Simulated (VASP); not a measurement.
# NiAu3 (Pm-3m) in VASP: notebook, part 2 of 2

VASP 6.6.1.

### 3 Single point, PBEsol, collinear spin, typed start

This run uses another cell than the first one, of 16.34 Å³/atom, 1.027 times its volume.

INCAR reads:

```
ALGO     = Normal         # electronic algorithm
EDIFF    = 1E-7           # SCF threshold, eV
ENCUT    = 520            # plane-wave cutoff, eV
GGA      = PS             # functional
ISIF     = 2              # what is computed and relaxed
ISMEAR   = -1             # smearing method
ISPIN    = 2              # spin polarisation
LASPH    = T              # aspherical terms in the spheres
LCHARG   = T              # write CHGCAR
LELF     = T              # ELF
LMAXMIX  = 4              # l up to which the mixer works
LORBIT   = 11             # projections on sites
LREAL    = F              # projectors in reciprocal space
LVHAR    = T            
LWAVE    = F              # write WAVECAR
MAGMOM   = 1.5 0 0 0      # initial moments
NBANDS   = 34             # bands
NELM     = 150            # most SCF steps
PREC     = Accurate       # precision mode
SIGMA    = 0.1            # smearing width, eV
```

KPOINTS reads:

```
k-points
0
Gamma
  6 6 6
```

POSCAR reads:

```
NiAu3
1.0
    4.0281680000      0.0000000000      0.0000000000
    0.0000000000      4.0281680000      0.0000000000
    0.0000000000      0.0000000000      4.0281680000
Ni Au
1 3
Direct
    0.0000000000      0.0000000000      0.0000000000
    0.5000000000      0.0000000000      0.5000000000
    0.0000000000      0.5000000000      0.5000000000
    0.5000000000      0.5000000000      0.0000000000
```

Potentials or basis: VASP PAW PBE potentials, release 64 (Ni, Au).

Launch:

```
> cat potpaw_PBE.64/Ni/POTCAR potpaw_PBE.64/Au/POTCAR > POTCAR
> mpirun -np 1 vasp_std > vasp.out
```

OUTCAR:

```text
EDIFF = 1E-7
   ENCUT = 520
   GGA = PS
   ISIF = 2
   ISMEAR = -1
   ISPIN = 2
   LASPH = T
   LORBIT = 11
   LREAL = F
   NELM = 150
   PREC = Accurate

 ion  position               nearest neighbor table
   1  0.000  0.000  0.000-   2 2.85   3 2.85   4 2.85   2 2.85   3 2.85   3 2.85   4 2.85   3 2.85
                             2 2.85   4 2.85   2 2.85   4 2.85
   2  0.500  0.000  0.500-   1 2.85   3 2.85   4 2.85   1 2.85   4 2.85   3 2.85   4 2.85   4 2.85
                             1 2.85   3 2.85   1 2.85   3 2.85
   3  0.000  0.500  0.500-   1 2.85   2 2.85   4 2.85   1 2.85   4 2.85   1 2.85   2 2.85   1 2.85
                             2 2.85   4 2.85   4 2.85   2 2.85
   4  0.500  0.500  0.000-   1 2.85   2 2.85   3 2.85   2 2.85   3 2.85   1 2.85   2 2.85   2 2.85
                             1 2.85   3 2.85   3 2.85   1 2.85

  LATTYP: Found a simple cubic cell.
 ALAT       =     4.0281680000
[... 1649 lines left out ...]

------------------------ aborting loop because EDIFF is reached ----------------------------------------

  FORCE on cell =-STRESS in cart. coord.  units (eV):
  Direction    XX          YY          ZZ          XY          YZ          ZX
  --------------------------------------------------------------------------------------
  -------------------------------------------------------------------------------------
  Total       -3.8816887     -3.8816887     -3.8816887     -0.0000000      0.0000000      0.0000000
  in kB      -95.1499501    -95.1499501    -95.1499501     -0.0000000      0.0000000      0.0000000
  external PRESSURE =     -95.1499501 kB  Pullay stress =       0.0000000 kB

 VOLUME and BASIS-vectors are now :
 -----------------------------------------------------------------------------
  energy-cutoff  :      520.00
  volume of cell :       65.36
      direct lattice vectors                 reciprocal lattice vectors
     4.028168000  0.000000000  0.000000000     0.248251811  0.000000000  0.000000000
     0.000000000  4.028168000  0.000000000     0.000000000  0.248251811  0.000000000
     0.000000000  0.000000000  4.028168000     0.000000000  0.000000000  0.248251811

 POSITION                                       TOTAL-FORCE (eV/Angst)
 -----------------------------------------------------------------------------------
      0.00000      0.00000      0.00000         0.000000      0.000000      0.000000
      2.01408      0.00000      2.01408         0.000000      0.000000      0.000000
      0.00000      2.01408      2.01408         0.000000      0.000000      0.000000
      2.01408      2.01408      0.00000         0.000000      0.000000      0.000000
 -----------------------------------------------------------------------------------
    total drift:                                0.000000      0.000000     -0.000000

  FREE ENERGIE OF THE ION-ELECTRON SYSTEM (eV)
  ---------------------------------------------------
  free  energy   TOTEN  =       -17.5472809774 eV

  energy  without entropy=      -17.4449465576  energy(sigma->0) =      -17.49611377

 total charge

# of ion       s       p       d       tot
------------------------------------------
    1        0.327   0.279   8.385   8.991
    2        0.559   0.373   8.704   9.636
    3        0.559   0.373   8.704   9.636
    4        0.559   0.373   8.704   9.636
--------------------------------------------------
tot          2.005   1.397  34.497  37.899

 magnetization (x)

# of ion       s       p       d       tot
------------------------------------------
    1        0.000   0.000   0.000   0.000
    2        0.000  -0.000   0.000   0.000
    3        0.000  -0.000   0.000   0.000
    4        0.000  -0.000   0.000   0.000
--------------------------------------------------
tot          0.000  -0.000   0.000   0.000
```

Wall time 51 s (1 thread of Intel Xeon 6975P-C (Granite Rapids), shared host); peak memory 0.22 GiB.

Results:

```yaml
Free_energy: -17.5473 eV
Pressure: -9.5 GPa
Band_gap_on_the_k_mesh: none (metal or under the smearing width)
Net_moment: 0.00 μB per cell
Valence_electrons_inside_the_program's_atomic_spheres: Ni 8.99; Au 9.64
```

Levels at points of the mesh, in eV from the Fermi level:
Spin up:
```tsv
k point	band 19	band 20	band 21	band 22	band 23	band 24	band 25	band 26
(0.00, 0.00, 0.00)	-0.09	-0.09	-0.09	1.44	1.44	1.44	6.03	6.03
(0.50, 0.00, 0.00)	-0.89	-0.63	-0.55	-0.10	5.59	5.89	6.22	6.22
(0.50, 0.50, 0.00)	-0.75	-0.65	0.15	0.15	0.49	0.76	8.96	9.03
(0.50, 0.50, 0.50)	-0.52	-0.42	-0.42	-0.42	-0.26	-0.26	3.25	3.25
```
Spin down:
| k point | band 18 | band 19 | band 20 | band 21 | band 22 | band 23 | band 24 | band 25 | band 26 | band 27 |
| --- | --- | --- | --- | --- | --- | --- | --- | --- | --- | --- |
| (0.00, 0.00, 0.00) | -0.33 | -0.09 | -0.09 | -0.09 | 1.44 | 1.44 | 1.44 | 6.03 | 6.03 | 7.43 |
| (0.50, 0.00, 0.00) | -0.89 | -0.89 | -0.63 | -0.55 | -0.10 | 5.59 | 5.89 | 6.22 | 6.22 | 6.81 |
| (0.50, 0.50, 0.00) | -0.75 | -0.75 | -0.65 | 0.15 | 0.15 | 0.49 | 0.76 | 8.96 | 9.03 | 9.33 |
| (0.50, 0.50, 0.50) | -0.52 | -0.52 | -0.42 | -0.42 | -0.42 | -0.26 | -0.26 | 3.25 | 3.25 | 3.25 |

Caveat: the starting moments collapsed, and a magnetic state may lie lower; the PAW data sets were made with another functional, which shifts forces and pressure a little.

### 4 Single point, PBEsol, collinear spin, typed start

This run uses another cell than the first one, of 16.78 Å³/atom, 1.055 times its volume.

INCAR reads:

```
  PREC = Accurate
  ENCUT = 520
  EDIFF = 1E-6
  ISMEAR = -1
  SIGMA = 0.1
  LREAL = F
  LASPH = T
  NELM = 150
  ALGO = Normal
  ISIF = 2
  LWAVE = F
  LCHARG = T
  ISPIN = 2
  MAGMOM = 1.5 0 0 0
  LORBIT = 11
  LMAXMIX = 4
  GGA = PS
  LELF = T
  LVHAR = T
  NBANDS = 34
```

KPOINTS reads:

```
Automatic mesh
0
Gamma
  6 6 6
```

POSCAR reads:

```
NiAu3
1.0
    4.0636602957      0.0000000000      0.0000000000
    0.0000000000      4.0636602957      0.0000000000
    0.0000000000      0.0000000000      4.0636602957
Ni Au
1 3
Direct
    0.0000000000      0.0000000000      0.0000000000
    0.5000000000      0.0000000000      0.5000000000
    0.0000000000      0.5000000000      0.5000000000
    0.5000000000      0.5000000000      0.0000000000
```

Launch:

```
> cat potpaw_PBE.64/Ni/POTCAR potpaw_PBE.64/Au/POTCAR > POTCAR
> mpirun -np 1 vasp_std > vasp.out
```

Wall time 57 s (1 thread of Intel Xeon 6975P-C (Granite Rapids), shared host); peak memory 0.23 GiB.

The run converged. Its results:

```
Free energy                                           : -17.4276 eV
Pressure                                              : -12.6 GPa
Band gap on the k mesh                                : none (metal or under the smearing width)
Net moment                                            : 0.00 μB per cell
Valence electrons inside the program's atomic spheres : Ni 8.96; Au 9.61
```

Levels at points of the mesh, in eV from the Fermi level:
Spin up:
| k point | band 19 | band 20 | band 21 | band 22 | band 23 | band 24 | band 25 | band 26 |
| --- | --- | --- | --- | --- | --- | --- | --- | --- |
| (0.00, 0.00, 0.00) | -0.10 | -0.10 | -0.10 | 1.49 | 1.49 | 1.49 | 5.81 | 5.81 |
| (0.50, 0.00, 0.00) | -0.85 | -0.60 | -0.53 | -0.10 | 5.41 | 5.74 | 6.13 | 6.13 |
| (0.50, 0.50, 0.00) | -0.72 | -0.62 | 0.11 | 0.11 | 0.47 | 0.73 | 8.80 | 8.88 |
| (0.50, 0.50, 0.50) | -0.43 | -0.42 | -0.42 | -0.42 | -0.25 | -0.25 | 3.11 | 3.11 |
Spin down:
```csv
k point,band 20,band 21,band 22,band 23,band 24,band 25
"(0.00, 0.00, 0.00)",-0.10,-0.10,1.49,1.49,1.49,5.81
"(0.50, 0.00, 0.00)",-0.60,-0.53,-0.11,5.41,5.74,6.13
"(0.50, 0.50, 0.00)",-0.62,0.11,0.11,0.46,0.72,8.80
"(0.50, 0.50, 0.50)",-0.42,-0.42,-0.42,-0.25,-0.25,3.11
```

Caveat: the starting moments collapsed, and a magnetic state may lie lower; the PAW data sets were made with another functional, which shifts forces and pressure a little. The run has no spin-orbit coupling, so splittings on Au are missing.

### 5 Single point, PBEsol, collinear spin, typed start

This run uses another cell than the first one, of 17.21 Å³/atom, 1.082 times its volume.

INCAR reads:

```
SYSTEM = NiAu3
PREC = Accurate
ENCUT = 520
EDIFF = 1E-6
ISMEAR = -1
SIGMA = 0.1
LREAL = .False.
LASPH = .True.
NELM = 150
ALGO = Normal
ISIF = 2
LWAVE = .False.
LCHARG = .False.
ISPIN = 2
MAGMOM = 1.5 0 0 0
LORBIT = 11
LMAXMIX = 4
GGA = PS
NBANDS = 34
```

KPOINTS reads:

```
Automatic mesh
0
Gamma
  6 6 6
  0 0 0
```

POSCAR reads:

```
NiAu3
1.0
    4.0985432062      0.0000000000      0.0000000000
    0.0000000000      4.0985432062      0.0000000000
    0.0000000000      0.0000000000      4.0985432062
Ni Au
1 3
Direct
    0.0000000000      0.0000000000      0.0000000000
    0.5000000000      0.0000000000      0.5000000000
    0.0000000000      0.5000000000      0.5000000000
    0.5000000000      0.5000000000      0.0000000000
```

Launch:

```
> cat potpaw_PBE.64/Ni/POTCAR potpaw_PBE.64/Au/POTCAR > POTCAR
> mpirun -np 1 vasp_std > vasp.out
```

It took 69 s on 1 thread of Intel Xeon 6975P-C (Granite Rapids), shared host; peak memory 0.23 GiB.

Results (log left out):

```yaml
Free_energy: -17.2774 eV
Pressure: -15.1 GPa
Band_gap_on_the_k_mesh: none (metal or under the smearing width)
Net_moment: 0.00 μB per cell
Valence_electrons_inside_the_program's_atomic_spheres: Ni 8.93; Au 9.58
```

Levels at points of the mesh, in eV from the Fermi level:
Spin up:
```tsv
k point	band 19	band 20	band 21	band 22	band 23	band 24	band 25	band 26
(0.00, 0.00, 0.00)	-0.10	-0.10	-0.10	1.54	1.54	1.54	5.61	5.61
(0.50, 0.00, 0.00)	-0.81	-0.57	-0.52	-0.11	5.23	5.60	6.05	6.05
(0.50, 0.50, 0.00)	-0.69	-0.60	0.07	0.07	0.44	0.69	8.65	8.74
(0.50, 0.50, 0.50)	-0.42	-0.33	-0.33	-0.33	-0.25	-0.25	2.97	2.97
```
Spin down:
```
           k point  band 18  band 19  band 20  band 21  band 22  band 23  band 24  band 25  band 26  band 27
(0.00, 0.00, 0.00)    -0.32    -0.10    -0.10    -0.10     1.54     1.54     1.54     5.61     5.61     6.99
(0.50, 0.00, 0.00)    -0.81    -0.81    -0.57    -0.52    -0.11     5.23     5.60     6.05     6.05     6.60
(0.50, 0.50, 0.00)    -0.69    -0.69    -0.60     0.07     0.07     0.44     0.69     8.65     8.74     8.96
(0.50, 0.50, 0.50)    -0.42    -0.42    -0.33    -0.33    -0.33    -0.25    -0.25     2.97     2.97     2.97
```

Caveat: the starting moments collapsed, and a magnetic state may lie lower; so large a pressure means that the cell lies far from this level's equilibrium, or that cutoff or potentials fall short; the potentials were made for another functional, which shifts forces and pressure. The run has no spin-orbit coupling, so splittings on Au are missing.

### 6 Single point, PBEsol, collinear spin, typed start

This run uses another cell than the first one, of 17.65 Å³/atom, 1.110 times its volume.

INCAR reads:

```
ALGO = Normal
EDIFF = 1E-6
ENCUT = 520
GGA = PS
ISIF = 2
ISMEAR = -1
ISPIN = 2
LASPH = T
LCHARG = F
LMAXMIX = 4
LORBIT = 11
LREAL = F
LWAVE = F
MAGMOM = 1.5 0 0 0
NBANDS = 34
NELM = 150
PREC = Accurate
SIGMA = 0.1
```

KPOINTS reads:

```
k-points
0
Gamma
  6 6 6
```

POSCAR reads:

```
NiAu3
1.0
    4.1328422335      0.0000000000      0.0000000000
    0.0000000000      4.1328422335      0.0000000000
    0.0000000000      0.0000000000      4.1328422335
Ni Au
1 3
Direct
    0.0000000000      0.0000000000      0.0000000000
    0.5000000000      0.0000000000      0.5000000000
    0.0000000000      0.5000000000      0.5000000000
    0.5000000000      0.5000000000      0.0000000000
```

Potentials or basis: VASP PAW PBE potentials, release 64 (Ni, Au).

Launch:

```
> cat potpaw_PBE.64/Ni/POTCAR potpaw_PBE.64/Au/POTCAR > POTCAR
> mpirun -np 1 vasp_std > vasp.out
```

It took 43 s on 1 thread of Intel Xeon 6975P-C (Granite Rapids), shared host; peak memory 0.24 GiB.

Results (log left out):

```
Free energy                                           : -17.1024 eV
Pressure                                              : -17.2 GPa
Band gap on the k mesh                                : none (metal or under the smearing width)
Net moment                                            : 0.12 μB per cell
Site moments                                          : Ni +0.14; Au -0.00 μB
Valence electrons inside the program's atomic spheres : Ni 8.90; Au 9.55
```

Levels at points of the mesh, in eV from the Fermi level:
Spin up:
```csv
k point,band 19,band 20,band 21,band 22,band 23,band 24,band 25,band 26
"(0.00, 0.00, 0.00)",-0.18,-0.18,-0.18,1.58,1.58,1.58,5.41,5.41
"(0.50, 0.00, 0.00)",-0.85,-0.62,-0.57,-0.19,5.06,5.45,5.96,5.96
"(0.50, 0.50, 0.00)",-0.74,-0.64,0.03,0.03,0.36,0.62,8.51,8.59
"(0.50, 0.50, 0.50)",-0.46,-0.32,-0.32,-0.25,-0.25,-0.25,2.84,2.84
```
Spin down:
| k point | band 19 | band 20 | band 21 | band 22 | band 23 | band 24 | band 25 | band 26 |
| --- | --- | --- | --- | --- | --- | --- | --- | --- |
| (0.00, 0.00, 0.00) | -0.06 | -0.06 | -0.06 | 1.58 | 1.58 | 1.58 | 5.42 | 5.42 |
| (0.50, 0.00, 0.00) | -0.73 | -0.50 | -0.45 | -0.06 | 5.06 | 5.47 | 5.97 | 5.97 |
| (0.50, 0.50, 0.00) | -0.62 | -0.52 | 0.03 | 0.03 | 0.47 | 0.69 | 8.51 | 8.61 |
| (0.50, 0.50, 0.50) | -0.37 | -0.25 | -0.25 | -0.25 | -0.20 | -0.20 | 2.86 | 2.86 |

Caveat: so large a pressure means that the cell lies far from this level's equilibrium, or that cutoff or potentials fall short; the potentials were made for another functional, which shifts forces and pressure.
